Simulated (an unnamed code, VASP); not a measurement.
## Cross-check of Ge (amorphous Ge) between VASP and the unnamed code

Wanted: the spread between two codes on one cell, functional and k mesh. Of the first pair: The structure shown is the end of the unnamed-code relaxation below.

Main program and level: unnamed code; plane waves, with VASP 6.6.1 beside it; PBE.

### Step 1. Set-up

The cell holds 83 atoms: 83 Ge. Its edges and angles: a = 12.278 Å, b = 12.463 Å, c = 12.440 Å, α = 90.8°, β = 91.1°, γ = 91.0°. As first built, before any earlier steps moved the atoms or strained the cell (in the runner's words): 83 atoms (83 Ge) placed at random at 5.32 g/cm^3, melted at 3500 K for 10 ps at fixed volume with the Tersoff potential (Tersoff, Phys. Rev. B 39, 5566 (1989)). Quenched from 3500 K to 300 K at 20 K/ps and fixed volume, annealed at 1000 K for 20 ps, held 5 ps.

### Step 2. The unnamed code: relaxation, PBE

The unnamed code runs on its PAW soft_1 files.

This run makes the geometry at which the two programs are then compared.

Contents of input.yaml:

```yaml
crystal:
  lattice:
    - [12.27735, -0.10361, -0.12325]
    - [-0.10361, 12.46176, -0.08925]
    - [-0.12325, -0.08925, 12.4386]
  atoms:
    - { symbol: Ge, position: [0.49532, 0.85831, 0.88248] }
    - { symbol: Ge, position: [0.59629, 0.5097, 0.95148] }
    - { symbol: Ge, position: [0.48559, 0.91606, 0.68155] }
    - { symbol: Ge, position: [0.91222, 0.86662, 0.09839] }
    - { symbol: Ge, position: [0.59815, 0.36567, 0.6081] }
    - { symbol: Ge, position: [0.71113, 0.89223, 0.74594] }
    - { symbol: Ge, position: [0.37529, 0.97085, 0.16289] }
    - { symbol: Ge, position: [0.22301, 0.08125, 0.50318] }
    - { symbol: Ge, position: [0.09446, 0.66961, 0.29663] }
    - { symbol: Ge, position: [0.36787, 0.31488, 0.10399] }
    - { symbol: Ge, position: [0.70394, 0.17852, 0.58767] }
    - { symbol: Ge, position: [0.07188, 0.73815, 0.10886] }
    - { symbol: Ge, position: [0.88448, 0.65635, 0.86102] }
    - { symbol: Ge, position: [0.94679, 0.48145, 0.64859] }
    - { symbol: Ge, position: [0.24271, 0.27702, 0.50624] }
    - { symbol: Ge, position: [0.55795, 0.28686, 0.16244] }
    - { symbol: Ge, position: [0.28727, 0.12887, 0.07433] }
    - { symbol: Ge, position: [0.83154, 0.18556, 0.03978] }
    - { symbol: Ge, position: [0.16819, 0.86416, 0.7781] }
    - { symbol: Ge, position: [0.4053, 0.49425, 0.00322] }
    - { symbol: Ge, position: [0.48269, 0.17696, 0.59229] }
    - { symbol: Ge, position: [0.85875, 0.15138, 0.46316] }
    - { symbol: Ge, position: [0.40381, 0.76568, 0.57438] }
    - { symbol: Ge, position: [0.7579, 0.27221, 0.34087] }
    - { symbol: Ge, position: [0.73506, 0.10588, 0.76709] }
    - { symbol: Ge, position: [0.38622, 0.8274, 0.38533] }
    - { symbol: Ge, position: [0.40375, 0.03053, 0.38072] }
    - { symbol: Ge, position: [0.27529, 0.58368, 0.88277] }
    - { symbol: Ge, position: [0.85108, 0.5046, 0.14501] }
    - { symbol: Ge, position: [0.36786, 0.64001, 0.14467] }
    - { symbol: Ge, position: [0.58576, 0.54959, 0.31148] }
    - { symbol: Ge, position: [0.28995, 0.00553, 0.68178] }
    - { symbol: Ge, position: [0.10308, 0.99893, 0.35923] }
    - { symbol: Ge, position: [0.84204, 0.56989, 0.48169] }
    - { symbol: Ge, position: [0.83177, 0.26136, 0.85881] }
    - { symbol: Ge, position: [0.13701, 0.31422, 0.84425] }
    - { symbol: Ge, position: [0.8135, 0.82452, 0.27123] }
    - { symbol: Ge, position: [0.64863, 0.83837, 0.39814] }
    - { symbol: Ge, position: [0.2038, 0.78844, 0.58295] }
    - { symbol: Ge, position: [0.04428, 0.52312, 0.44404] }
    - { symbol: Ge, position: [0.97529, 0.29781, 0.7285] }
    - { symbol: Ge, position: [0.64606, 0.47308, 0.13682] }
    - { symbol: Ge, position: [0.65523, 0.80434, 0.12688] }
    - { symbol: Ge, position: [0.62296, 0.70838, 0.93203] }
    - { symbol: Ge, position: [0.88616, 0.6322, 0.29861] }
    - { symbol: Ge, position: [0.69536, 0.43728, 0.44152] }
    - { symbol: Ge, position: [0.06482, 0.28318, 0.24785] }
    - { symbol: Ge, position: [0.62852, 0.1467, 0.04314] }
    - { symbol: Ge, position: [0.92228, 0.02424, 0.72442] }
    - { symbol: Ge, position: [0.91101, 0.95501, 0.41605] }
    - { symbol: Ge, position: [0.5144, 0.73794, 0.25591] }
    - { symbol: Ge, position: [0.56162, 0.18447, 0.33309] }
    - { symbol: Ge, position: [0.87875, 0.31378, 0.18746] }
    - { symbol: Ge, position: [0.01108, 0.73524, 0.72051] }
    - { symbol: Ge, position: [0.9766, 0.04612, 0.05429] }
    - { symbol: Ge, position: [0.25977, 0.55218, 0.28705] }
    - { symbol: Ge, position: [0.77581, 0.53447, 0.74104] }
    - { symbol: Ge, position: [0.98227, 0.57825, 0.01304] }
    - { symbol: Ge, position: [0.27549, 0.33001, 0.69811] }
    - { symbol: Ge, position: [0.4227, 0.49985, 0.41255] }
    - { symbol: Ge, position: [0.43493, 0.3015, 0.44158] }
    - { symbol: Ge, position: [0.57733, 0.19243, 0.85472] }
    - { symbol: Ge, position: [0.63643, 0.67101, 0.70468] }
    - { symbol: Ge, position: [0.14168, 0.46639, 0.97916] }
    - { symbol: Ge, position: [0.21051, 0.13694, 0.88783] }
    - { symbol: Ge, position: [0.46937, 0.58135, 0.59956] }
    - { symbol: Ge, position: [0.267, 0.80333, 0.08741] }
    - { symbol: Ge, position: [0.58473, 0.01013, 0.51765] }
    - { symbol: Ge, position: [0.30365, 0.78076, 0.89676] }
    - { symbol: Ge, position: [0.05762, 0.00741, 0.87428] }
    - { symbol: Ge, position: [0.18, 0.82336, 0.38834] }
    - { symbol: Ge, position: [0.01984, 0.15092, 0.59809] }
    - { symbol: Ge, position: [0.05195, 0.31889, 0.44483] }
    - { symbol: Ge, position: [0.54627, 0.95969, 0.05642] }
    - { symbol: Ge, position: [0.20186, 0.40286, 0.16692] }
    - { symbol: Ge, position: [0.3048, 0.52308, 0.698] }
    - { symbol: Ge, position: [0.74205, 0.73477, 0.5467] }
    - { symbol: Ge, position: [0.38629, 0.18081, 0.77645] }
    - { symbol: Ge, position: [0.12672, 0.595, 0.61858] }
    - { symbol: Ge, position: [0.67167, 0.3757, 0.81665] }
    - { symbol: Ge, position: [0.12071, 0.10502, 0.18764] }
    - { symbol: Ge, position: [0.79787, 0.82299, 0.92681] }
    - { symbol: Ge, position: [0.89868, 0.85978, 0.60098] }
kpoints:
  mp_grid: { grid: [1, 1, 1] }
hamiltonian:
  xc: pbe
  pseudopotentials: { kind: paw, paw: { folder: soft_1 } }
scf:
  occupations: { method: gaussian, width: 0.05 }
output:
  forces: true
  eigenvalues: true
  stress: true
relax:
  f_tol: 0.05
  max_steps: 70
```

The run is started by

```sh
$ dft run input.yaml --threads 4 --pin off --max-ram 15872MiB --backend cpu --events-out ev --progress --plain --runs-dir out
```

Numbers of over 12 decimals in the logs are rounded to 6 here.

What it wrote:

```text
Warning: output.stress: scf.convergence.dr2_threshold = 1e-7 eV (the SCF's general default) is looser than the 8.3e-9 eV advised for a printed stress (1e-10 eV for each atom of the cell: 83). What an SCF threshold leaves in a stress goes as its square root, and in the free energy as the threshold itself, and one threshold admits the most on a small cell: [figures from the program's tests cut] Every solve of this run  [...]
Engine: dft, aarch64-unknown-linux-gnu
Pseudopotentials: kind: paw
Pseudopotential: Ge, paw, valence charge 14, recommended cutoff 420 eV (normal), soft_1/Ge.paw
Functional definition: PBE
  parameter kappa = 0.804
  parameter beta = 0.066725
  exchange = pbe_x(kappa = kappa, mu = beta*pi^2/3)
  correlation = pbe_c(beta = beta)
Crystal: 83 atoms, lattice volume = 1902.650 Å³
Basis set: ecut = 420 eV, 37187 PW (Γ), exchange–correlation on 180×180×180 points (8 copies of the dense FFT grid, shifted against one another)
Bands: 698, of which v1, the nominal top of the filled ones, is band 581 counted from 1 (580 counted from 0)
Symmetry: 1 space group operations
Space group: P1 (ITA 1), of the structure as read, at distance tolerance 1.2e-4 Å
k-points: 1
Non-local potential: Ge, projectors of the file, l = 0: 2, l = 1: 2, l = 2: 3, l = 3: 1
PAW form: soft (Blöchl's): semilocal exchange-correlation on the pseudo side does not see the compensation charge
PAW one-centre angular grid: Ge, 590 points (default); XC on 64 Gauss nodes
Initial density: superposition of atomic densities (chi_scale 0.1, normalization cell)
Initial wavefunctions: pseudopotential atomic-orbital guess
Functional: x = pbe(κ = 0.804, μ = 0.219515), c = pbe(β = 0.066725)
SCF iter   1: F=—  HF=-356467.920702 eV  |F-HF|=—  |Δ(HF+E_count)|=         —  Δρ=2.88e-2  dr2=1.52e1  ethr=3.10e-3  ⟨swp⟩=6.0  Hψ=2489  notcnv=0
preconditioner: auto → Resta (q_TF=auto, 2.513 Å⁻¹)  ε∞=2.7  [insulator: Δε(μ)=0.346 eV  Ē_g=21.996 eV  σ=0.050 eV  W_gap=1.00  n_scr=484 (ndim 8)  ℏωp=29.0 eV  f_vac=0.026  D(μ)=0.00/eV (n_scr^D=0)  ε∞_Penn≈2.7]
SCF iter   2: F=—  HF=-356466.641190 eV  |F-HF|=—  |Δ(HF+E_count)|=    1.28e0  Δρ=1.68e-2  dr2=5.10e0  ethr=1.31e-3  ⟨swp⟩=2.0  Hψ=810  notcnv=0  defer=110
SCF iter   3: F=—  HF=-356467.592233 eV  |F-HF|=—  |Δ(HF+E_count)|=   9.51e-1  Δρ=6.93e-3  dr2=1.48e1  ethr=4.39e-4  ⟨swp⟩=4.0  Hψ=784  notcnv=0  defer=110  recentre
SCF iter   4: F=—  HF=-356466.252529 eV  |F-HF|=—  |Δ(HF+E_count)|=    1.34e0  Δρ=2.00e-3  dr2=6.14e-1  ethr=4.39e-4  ⟨swp⟩=2.0  Hψ=810  notcnv=0  defer=110
SCF iter   5: F=—  HF=-356466.219825 eV  |F-HF|=—  |Δ(HF+E_count)|=   3.27e-2  Δρ=1.02e-3  dr2=5.72e-2  ethr=5.28e-5  ⟨swp⟩=2.0  Hψ=689  notcnv=0  defer=110
SCF iter   6: F=—  HF=-356466.234640 eV  |F-HF|=—  |Δ(HF+E_count)|=   1.48e-2  Δρ=5.83e-4  dr2=3.43e-2  ethr=4.92e-6  ⟨swp⟩=2.0  Hψ=778  notcnv=0  defer=110
SCF iter   7: F=—  HF=-356466.238459 eV  |F-HF|=—  |Δ(HF+E_count)|=   3.82e-3  Δρ=3.20e-4  dr2=7.68e-3  ethr=2.95e-6  ⟨swp⟩=2.0  Hψ=684  notcnv=0  defer=110
SCF iter   8: F=—  HF=-356466.240678 eV  |F-HF|=—  |Δ(HF+E_count)|=   2.22e-3  Δρ=1.45e-4  dr2=1.03e-3  ethr=6.61e-7  ⟨swp⟩=2.0  Hψ=695  notcnv=0  defer=110
SCF iter   9: F=—  HF=-356466.241470 eV  |F-HF|=—  |Δ(HF+E_count)|=   7.91e-4  Δρ=7.01e-5  dr2=7.09e-4  ethr=8.85e-8  ⟨swp⟩=2.0  Hψ=750  notcnv=0  defer=110
SCF iter  10: F=—  HF=-356466.241573 eV  |F-HF|=—  |Δ(HF+E_count)|=   1.03e-4  Δρ=3.77e-5  dr2=1.22e-4  ethr=6.10e-8  ⟨swp⟩=2.0  Hψ=685  notcnv=0  defer=110
SCF iter  11: F=-356466.241639 eV  HF=-356466.241620 eV  |F-HF|=1.93e-5  |Δ(HF+E_count)|=   4.67e-5  Δρ=2.03e-5  dr2=1.80e-5  ethr=5.38e-9  ⟨swp⟩=9.0  Hψ=3165  notcnv=0
SCF 1 converged in 11 iterations: F = -356466.241639 eV  dr2 = 1.80e-5
  greatest PAW one-centre occupation: 0.998 electrons in one spin orbital (limit 2), on the Ge atom at site 5 (counted from 0), in its partial waves of l = 2
[...]
--- Relaxed structure (3 steps of the walk, 3 accepted, 0 SCFs on fresh bases) ---
  F+E_penalty+E_count = -356466.30188658 eV   max|allowed force component| = 3.847e-2 eV/Å
  atoms:
    - { symbol: Ge, position: [0.496907, 0.861043, 0.882209] }
    - { symbol: Ge, position: [0.597478, 0.510379, 0.950299] }
    - { symbol: Ge, position: [0.485209, 0.916557, 0.681166] }
    - { symbol: Ge, position: [0.911174, 0.867264, 0.097961] }
    - { symbol: Ge, position: [0.593741, 0.368783, 0.610510] }
    - { symbol: Ge, position: [0.710741, 0.892229, 0.740817] }
    - { symbol: Ge, position: [0.375647, 0.970865, 0.165208] }
    - { symbol: Ge, position: [0.222570, 0.080601, 0.502667] }
    - { symbol: Ge, position: [0.092669, 0.669857, 0.293765] }
    - { symbol: Ge, position: [0.368196, 0.314744, 0.103549] }
    - { symbol: Ge, position: [0.704897, 0.182757, 0.589469] }
    - { symbol: Ge, position: [0.071751, 0.739911, 0.105785] }
    - { symbol: Ge, position: [0.882641, 0.657274, 0.860438] }
    - { symbol: Ge, position: [0.947845, 0.479602, 0.647267] }
    - { symbol: Ge, position: [0.241197, 0.277212, 0.505629] }
    - { symbol: Ge, position: [0.558357, 0.287583, 0.164434] }
    - { symbol: Ge, position: [0.289287, 0.128292, 0.073054] }
    - { symbol: Ge, position: [0.831371, 0.186238, 0.041391] }
    - { symbol: Ge, position: [0.167432, 0.862739, 0.777908] }
    - { symbol: Ge, position: [0.405445, 0.492324, 0.000490386] }
    - { symbol: Ge, position: [0.481920, 0.176347, 0.592868] }
    - { symbol: Ge, position: [0.861361, 0.153039, 0.464276] }
    - { symbol: Ge, position: [0.404424, 0.762910, 0.574862] }
    - { symbol: Ge, position: [0.757582, 0.272623, 0.341744] }
[...]
- { symbol: Ge, position: [0.305956, 0.522496, 0.697703] }
    - { symbol: Ge, position: [0.740473, 0.735073, 0.544869] }
    - { symbol: Ge, position: [0.385653, 0.178711, 0.778335] }
    - { symbol: Ge, position: [0.127677, 0.592532, 0.616731] }
    - { symbol: Ge, position: [0.670760, 0.375329, 0.816564] }
    - { symbol: Ge, position: [0.122608, 0.104966, 0.186887] }
    - { symbol: Ge, position: [0.797457, 0.826705, 0.924837] }
    - { symbol: Ge, position: [0.899852, 0.858328, 0.598838] }
```

Elapsed: 3.2 min, on 4 threads of Arm Neoverse V1, shared host; peak memory 3.3 GiB.

The column dr2 measures how far the density is from self-consistency, as an energy; F and HF (Harris–Foulkes) agree once it is small.

### Step 3. VASP: single point, PBE, relaxed atoms in a fixed cell, pair 1

The same cell, functional, mesh and smearing now go to VASP, with its own data sets.

Lines of VASP's logs that name or quote its potential files are left out.

Contents of INCAR:

```
SYSTEM = Ge
PREC = Accurate
ENCUT = 500
EDIFF = 1E-06
NELM = 120
ISMEAR = 0
SIGMA = 0.05
LREAL = Auto
ALGO = Normal
GGA = PE
NBANDS = 680
LORBIT = 11
LWAVE = .FALSE.
LCHARG = .FALSE.
ISIF = 2
LASPH = .TRUE.
GGA_COMPAT = .FALSE.
EFERMI = MIDGAP
NCORE = 2
```

Contents of POSCAR:

```
Ge
1.0
   12.2773500000     -0.1036100000     -0.1232500000
   -0.1036100000     12.4617600000     -0.0892500000
   -0.1232500000     -0.0892500000     12.4386000000
Ge
83
Direct
    0.4969100000      0.8610400000      0.8822100000
    0.5974800000      0.5103800000      0.9503000000
    0.4852100000      0.9165600000      0.6811700000
    0.9111700000      0.8672600000      0.0979600000
    0.5937400000      0.3687800000      0.6105100000
    0.7107400000      0.8922300000      0.7408200000
    0.3756500000      0.9708700000      0.1652100000
    0.2225700000      0.0806000000      0.5026700000
    0.0926700000      0.6698600000      0.2937600000
    0.3682000000      0.3147400000      0.1035500000
    0.7049000000      0.1827600000      0.5894700000
    0.0717500000      0.7399100000      0.1057900000
    0.8826400000      0.6572700000      0.8604400000
    0.9478400000      0.4796000000      0.6472700000
    0.2412000000      0.2772100000      0.5056300000
    0.5583600000      0.2875800000      0.1644300000
    0.2892900000      0.1282900000      0.0730500000
    0.8313700000      0.1862400000      0.0413900000
    0.1674300000      0.8627400000      0.7779100000
    0.4054400000      0.4923200000      0.0004900000
    0.4819200000      0.1763500000      0.5928700000
    0.8613600000      0.1530400000      0.4642800000
    0.4044200000      0.7629100000      0.5748600000
    0.7575800000      0.2726200000      0.3417400000
    0.7358800000      0.1065500000      0.7686100000
    0.3858100000      0.8266200000      0.3851600000
    0.4047600000      0.0305300000      0.3821600000
    0.2740200000      0.5843400000      0.8821800000
    0.8510600000      0.5059400000      0.1438300000
    0.3681700000      0.6391400000      0.1423300000
    0.5870700000      0.5519900000      0.3129000000
    0.2886400000      0.0045800000      0.6817700000
    0.1029900000      0.9991800000      0.3571300000
    0.8422000000      0.5703800000      0.4818400000
    0.8329700000      0.2637900000      0.8609600000
    0.1373000000      0.3137700000      0.8461100000
    0.8137400000      0.8270000000      0.2717000000
    0.6471400000      0.8401900000      0.3968300000
    0.2031600000      0.7869200000      0.5821200000
    0.0447000000      0.5224000000      0.4408400000
    0.9759700000      0.2968100000      0.7290300000
    0.6460400000      0.4744400000      0.1372200000
    0.6558500000      0.8038200000      0.1268100000
    0.6229600000      0.7093400000      0.9332500000
    0.8843600000      0.6337200000      0.2980400000
    0.6944500000      0.4373400000      0.4440300000
    0.0651400000      0.2825800000      0.2498200000
    0.6286600000      0.1468600000      0.0448200000
    0.9211400000      0.0216100000      0.7251300000
    0.9111800000      0.9568100000      0.4152200000
    0.5136900000      0.7383400000      0.2548300000
    0.5629300000      0.1821900000      0.3338600000
    0.8790000000      0.3152800000      0.1884700000
    0.0106700000      0.7329400000      0.7195200000
    0.9764100000      0.0470200000      0.0552700000
    0.2598600000      0.5539300000      0.2878500000
    0.7757200000      0.5343900000      0.7398500000
    0.9816900000      0.5785300000      0.0114500000
    0.2764100000      0.3289000000      0.6987600000
    0.4221700000      0.4996600000      0.4119300000
    0.4336900000      0.3005300000      0.4398100000
    0.5760200000      0.1908200000      0.8554300000
    0.6356600000      0.6729700000      0.7053100000
    0.1414000000      0.4660700000      0.9804900000
    0.2091100000      0.1344800000      0.8875800000
    0.4726300000      0.5776300000      0.5999200000
    0.2673200000      0.8047700000      0.0869200000
    0.5901000000      0.0098700000      0.5199700000
    0.3056200000      0.7816600000      0.8958600000
    0.0559200000      0.0041300000      0.8756600000
    0.1787700000      0.8227300000      0.3870800000
    0.0223400000      0.1475500000      0.6010100000
    0.0476600000      0.3176600000      0.4476500000
    0.5472500000      0.9603900000      0.0581200000
    0.2020500000      0.4029500000      0.1687400000
    0.3059600000      0.5225000000      0.6977000000
    0.7404700000      0.7350700000      0.5448700000
    0.3856500000      0.1787100000      0.7783300000
    0.1276800000      0.5925300000      0.6167300000
    0.6707600000      0.3753300000      0.8165600000
    0.1226100000      0.1049700000      0.1868900000
    0.7974600000      0.8267100000      0.9248400000
    0.8998500000      0.8583300000      0.5988400000
```

Contents of KPOINTS:

```
Automatic mesh
0
Gamma
1 1 1
0 0 0
```

The projector-augmented-wave data sets are Ge_d (PBE family, release 64).

The run is started by

```sh
$ mpirun -np 8 vasp_gam
```

What it wrote:

```text
[banner, memory and clock lines left out]
running    8 mpi-ranks, on    1 nodes
[...]
LDA part: xc-table for (Slater+PW92), standard interpolation
 POSCAR, INCAR and KPOINTS ok, starting setup
[...]
entering main loop
       N       E                     dE             d eps       ncg     rms          rms(c)
DAV:   1     0.241838505137E+05    0.24184E+05   -0.45183E+05  1392   0.533E+03
DAV:   2     0.578518252311E+04   -0.18399E+05   -0.17656E+05  1360   0.122E+03
DAV:   3     0.854761642510E+03   -0.49304E+04   -0.47478E+04  1360   0.329E+02
DAV:   4    -0.232168184768E+03   -0.10869E+04   -0.99364E+03  1512   0.142E+02
[...]
DAV:  18    -0.357094706649E+03   -0.21568E-05   -0.22087E-05  1928   0.205E-02    0.162E-03
DAV:  19    -0.357094708573E+03   -0.19235E-05   -0.20692E-05  1264   0.132E-02    0.201E-03
DAV:  20    -0.357094708453E+03    0.12014E-06   -0.88393E-07   760   0.103E-02
   1 F= -.35709471E+03 E0= -.35709471E+03  d E =-.104354E-05
```

OUTCAR, selected parts (step 3):

```text
  FREE ENERGIE OF THE ION-ELECTRON SYSTEM (eV)
  ---------------------------------------------------
  free  energy   TOTEN  =      -357.0947084525 eV

  energy  without entropy=     -357.0947074090  energy(sigma->0) =     -357.09470793
```

The run ends at a pressure of 1.37 GPa, with forces up to 0.054 eV/Å.

### Step 4. Comparison

Known differences besides the potentials themselves: the cutoff is 420 eV in the unnamed code and 500 eV in VASP (PREC = Accurate, projectors in real space). Total energies have different zeros and are not compared.

Compared:

| quantity | unnamed code | VASP | difference |
| --- | --- | --- | --- |
| pressure (GPa) | 1.49 | 1.37 | +0.11 |
| gap on the k mesh (eV) | 0.331 | 0.330 | 0.000 |

The largest component of a force difference here is 6 meV/Å. A gap on the mesh is an upper bound, since the band edges may lie between its points.

### Step 5. The unnamed code: relaxation, PBE

The two programs are compared at the cell with which this relaxation starts, whose forces are those of its first step. The cell compared in this pair holds 2079.18 Å³, against 1902.65 Å³ for the pair before.

The structure compared here is the start of the unnamed-code relaxation; VASP solves that cell, so the two are compared at the walk's first step.

Edit input.yaml of step 2 so:

```diff
@@ -2,5 +2,5 @@
   lattice:
-    - [12.27735, -0.10361, -0.12325]
-    - [-0.10361, 12.46176, -0.08925]
-    - [-0.12325, -0.08925, 12.4386]
+    - [12.64589, -0.10672, -0.12695]
+    - [-0.10672, 12.83583, -0.09193]
+    - [-0.12695, -0.09193, 12.81198]
   atoms:
```

The run is started by

```sh
$ dft run input.yaml --threads 4 --pin off --max-ram 15872MiB --backend cpu --events-out ev --progress --plain --runs-dir out
```

What it wrote:

```text
[...]
Crystal: 83 atoms, lattice volume = 2079.185 Å³
Basis set: ecut = 420 eV, 40671 PW (Γ), exchange–correlation on 180×180×180 points (8 copies of the dense FFT grid, shifted against one another)
Bands: 698, of which v1, the nominal top of the filled ones, is band 581 counted from 1 (580 counted from 0)
Symmetry: 1 space group operations
[...]
k-points: 1
[...]
- { symbol: Ge, position: [0.482682, 0.915189, 0.683459] }
    - { symbol: Ge, position: [0.912411, 0.865784, 0.096304] }
    - { symbol: Ge, position: [0.604218, 0.360044, 0.605018] }
    - { symbol: Ge, position: [0.712985, 0.892687, 0.750228] }
    - { symbol: Ge, position: [0.372200, 0.971548, 0.159396] }
    - { symbol: Ge, position: [0.223018, 0.081797, 0.504382] }
[...]
- { symbol: Ge, position: [0.673874, 0.378676, 0.816030] }
    - { symbol: Ge, position: [0.116960, 0.104912, 0.186951] }
    - { symbol: Ge, position: [0.797323, 0.816359, 0.927505] }
    - { symbol: Ge, position: [0.897791, 0.861294, 0.603058] }
```

It took 3.4 min on 4 threads of Arm Neoverse V1, shared host; peak memory 3.5 GiB.

[end of part 1 of 2]

[Lines on the potential files, build, host, timing and source positions are cut from VASP's logs without a mark.]

[Logs are printed without paths, hosts, clocks, repeated set-up lines and the standing remarks that a program may print on its own settings, such as how far it seeks lower states.]

[Hosts, paths, dates, database ids (printed as entryN), source tags and the programs' standing remarks are cut or masked in the printed files.]

[VASP runs that did not converge can be left out without a line of their own.]
